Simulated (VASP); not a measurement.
# Interstitial B in a supercell of Ta2N, part 5 of 5

Aim: the formation energy and local structure of interstitial B in Ta2N. The start is a computed cell from the Materials Project.

VASP 6.6.1, plane waves and PAW; the level of theory is named at each step.

So far. Step 6 (Reference Ta): The run ended after 3 ionic steps, 0.000 eV below its first step, once forces and stress met EDIFFG = -0.02. Step 6 (Reference Ta): Energy at zero smearing: -11.86709 eV.

### 7. The defect cell (continued)

Level of this step: PBE; plane waves and PAW (Ta, N, B) (VASP).

Valence density in the ab plane at fractional z = 0.000, through the centre, with atoms of Ta and N and B within 0.45 Å of it. It is the smooth field of the valence electrons, not physical close to the nuclei.

Values in e/Å³, 11 rows by 16 columns, each cell a mean:
```
2.5 0.9 0.3 0.2 0.2 0.2 0.3 0.3 0.3 0.3 0.3 0.2 0.2 0.4 1.2 2.8
0.6 0.4 0.2 0.2 0.2 0.3 0.4 0.4 0.3 0.3 0.3 0.2 0.2 0.2 0.4 0.7
0.4 0.4 0.4 0.2 0.2 0.3 0.4 0.4 0.4 0.3 0.2 0.2 0.2 0.2 0.2 0.4
0.4 0.4 0.3 0.2 0.2 0.2 0.3 0.5 0.5 0.4 0.2 0.2 0.2 0.2 0.3 0.3
0.3 0.3 0.2 0.2 0.2 0.2 0.5 1.5 2.5 1.6 0.5 0.2 0.2 0.3 0.3 0.3
0.3 0.2 0.2 0.2 0.2 0.3 0.6 2.2 3.2 1.9 0.5 0.2 0.2 0.2 0.3 0.3
0.3 0.3 0.3 0.4 0.4 0.4 0.4 0.6 0.8 0.5 0.3 0.2 0.2 0.2 0.3 0.3
0.3 0.4 0.6 0.7 0.7 0.7 0.4 0.4 0.4 0.4 0.3 0.2 0.2 0.4 0.4 0.4
0.4 0.4 0.6 0.7 0.7 0.7 0.5 0.4 0.4 0.4 0.4 0.3 0.2 0.3 0.4 0.4
0.5 0.4 0.4 0.5 0.5 0.4 0.3 0.3 0.3 0.3 0.3 0.2 0.2 0.2 0.3 0.5
2.5 1.0 0.3 0.2 0.2 0.2 0.2 0.3 0.3 0.3 0.3 0.2 0.2 0.3 0.9 2.4
```
Columns run along a (7.2 Å), rows up along b (7.2 Å). Atoms in or near the plane, at fractional coordinates: Ta at (0.96, 0.29), Ta at (0.46, 0.80), Ta at (0.04, 0.70), Ta at (0.54, 0.21), N at (0.98, 0.98), N at (0.52, 0.52), B at (0.25, 0.25).

The run ended after 10 ionic steps, 0.407 eV below its first step, once the forces on the free atoms met EDIFFG = -0.03.

B is held at its start by the symmetry kept, and its nearest atoms are 6 Ta at 2.17 to 2.19 Å.

### 8. Formation energies

This step: point defect, PBE; plane waves and PAW (VASP 6.6.1).

No new run; the numbers come from the runs before.

Numbers from this step:

- formation energy of the neutral defect: 0.8189 eV
- host formation enthalpy: -0.8212 eV/atom

Formation energy:

```tsv
formation energy (eV)	largest move (Å)
0.8189	0.1593
```

E_f is E(defect cell) less E(perfect cell), corrected for the atoms exchanged with their references.

References, in eV an atom: B -6.705 (crystal R-3m), N -8.312 (N2 molecule) and Ta -11.867 (crystal Im-3m). They were run at the supercell's cutoff and functional, without U, and count both elements from their own phases.

### 9. Defect, other settings

This step: PBE; plane waves and PAW (Ta, N, B) (VASP 6.6.1).

The run is repeated with some settings moved, to see what they change.

Input file INCAR:

```
SYSTEM = Ta24BN12
PREC = Normal
ENCUT = 400
EDIFF = 1E-05
NELM = 120
ISMEAR = -5
SIGMA = 0.01
LREAL = Auto
ALGO = Fast
GGA = PE
NBANDS = 120
LASPH = .TRUE.
LORBIT = 11
LWAVE = .FALSE.
LCHARG = .FALSE.
KPAR = 4
ISYM = 0
```

Input file POSCAR:

```
Ta24BN12
1.0
   -4.6697912147      2.6961052148      4.8321677072
    4.6697912147     -2.6961052148      4.8321677072
    4.6697912145      8.0883156444    -14.4965031216
Ta N B
24 12 1
Direct
    0.4582157504      0.2930448638      0.1684487137
    0.9674931598      0.7981456941      0.1687303528
    0.9619427179      0.2959064012      0.3339441044
    0.4655055457      0.7975928617      0.3351002285
    0.4624750163      0.2951330425      0.5007124043
    0.9603378035      0.7929958298      0.4992875957
    0.9601103946      0.2940740780      0.6660558956
    0.4602048502      0.7922921663      0.6648997715
    0.4613021113      0.2919546456      0.8312696472
    0.9528696194      0.7876987328      0.8315512863
    0.9569222735      0.2879161298      0.0000000000
    0.4638735013      0.7970018323      0.0000000000
    0.5471303806      0.7123012672      0.1684487137
    0.0386978887      0.2080453544      0.1687303528
    0.0397951498      0.7077078337      0.3351002285
    0.5398896054      0.2059259220      0.3339441044
    0.5396621965      0.7070041702      0.5007124043
    0.0375249837      0.2048669575      0.4992875957
    0.0344944543      0.7024071383      0.6648997715
    0.5380572821      0.2040935988      0.6660558956
    0.5325068402      0.7018543059      0.8312696472
    0.0417842496      0.2069551362      0.8315512863
    0.0361264987      0.7029981677      0.0000000000
    0.5430777265      0.2120838702      0.0000000000
    0.9843107490      0.9827675537      0.0000000000
    0.5156892510      0.5172324463      0.0000000000
    0.5004720786      0.0004720786      0.1669813891
    0.0056149697      0.5056149697      0.1704099831
    0.0062945260      0.0051297517      0.3354576234
    0.5000783542      0.5012431286      0.3354576234
    0.4972443255      0.9972443255      0.4981628837
    0.0027556745      0.5027556745      0.5018371163
    0.9999216458      0.9987568714      0.6645423766
    0.4937054740      0.4948702483      0.6645423766
    0.4943850303      0.9943850303      0.8295900169
    0.9995279214      0.4995279214      0.8330186109
    0.2500000000      0.2500000000      0.0000000000
```

Input file KPOINTS:

```
Automatic mesh
0
Monkhorst-Pack
5 5 5
0 0 0
```

The projector-augmented-wave data sets are Ta, N and B (PBE family, release 64).

Command:

```
$ mpirun -np 4 vasp_std
```

The log of the run:

```text
[... set-up lines as in an earlier step ...]
 entering main loop
       N       E                     dE             d eps       ncg     rms          rms(c)
DAV:   1     0.556930706499E+03    0.55693E+03   -0.70792E+04 15120   0.110E+03
DAV:   2    -0.383109701426E+03   -0.94004E+03   -0.90692E+03 19504   0.237E+02
DAV:   3    -0.462187689720E+03   -0.79078E+02   -0.76875E+02 20016   0.658E+01
DAV:   4    -0.464737834757E+03   -0.25501E+01   -0.24984E+01 19856   0.115E+01
[...]
RMM:  15    -0.420006401883E+03    0.42004E-04   -0.35671E-04 19422   0.393E-02    0.319E-02
RMM:  16    -0.420006373872E+03    0.28011E-04   -0.20389E-04 19184   0.265E-02    0.477E-03
RMM:  17    -0.420006375477E+03   -0.16047E-05   -0.36776E-05 14041   0.132E-02
   1 F= -.42000638E+03 E0= -.42000638E+03  d E =0.000000E+00
 -----------------------------------------------------------------------------
|                                                                             |
|           W    W    AA    RRRRR   N    N  II  N    N   GGGG   !!!           |
|           W    W   A  A   R    R  NN   N  II  NN   N  G    G  !!!           |
|           W    W  A    A  R    R  N N  N  II  N N  N  G       !!!           |
|           W WW W  AAAAAA  RRRRR   N  N N  II  N  N N  G  GGG   !            |
|           WW  WW  A    A  R   R   N   NN  II  N   NN  G    G                |
|           W    W  A    A  R    R  N    N  II  N    N   GGGG   !!!           |
|                                                                             |
|     Tetrahedron method does not include variations of the Fermi             |
|     occupations, so forces and stress will be inaccurate. We suggest        |
|     using a different smearing scheme ISMEAR = 1 or 2 for metals in         |
|     relaxations.                                                            |
|                                                                             |
 -----------------------------------------------------------------------------
```

Elapsed: 16 min, on 4 MPI ranks of Intel Xeon Platinum 8259CL at 2.50GHz (Skylake/Cascade Lake), shared host; peak memory 5.7 GiB.

The run was stopped at its time limit, and its numbers are not used.

### 10. Results

```json
{
  "formation energy at charge 0": "0.819 eV",
  "host formation enthalpy": "-0.821 eV/atom"
}
```

Interstitial B costs 0.82 eV at the one site run, which need not be the lowest, with every exchanged atom at the energy of its element. B is held at its start by the symmetry kept, and its nearest atoms are 6 Ta at 2.17 to 2.19 Å. With metallic smearing the value can move by tenths of an eV with the k mesh. The supercell of 36 atoms is small, so interactions between images remain.

[Lines on the potential files, build, host, timing and source positions are cut from VASP's logs without a mark.]

[Logs are printed without paths, hosts, clocks, repeated set-up lines and the standing remarks that a program may print on its own settings, such as how far it seeks lower states.]

[Hosts, paths, dates, database ids (printed as entryN), source tags and the programs' standing remarks are cut or masked in the printed files.]

[Runs that stopped without an error message from VASP are left out.]

[In band tables of VASP the shares of atoms and orbitals are scaled to a sum of 1 inside the atoms' spheres.]
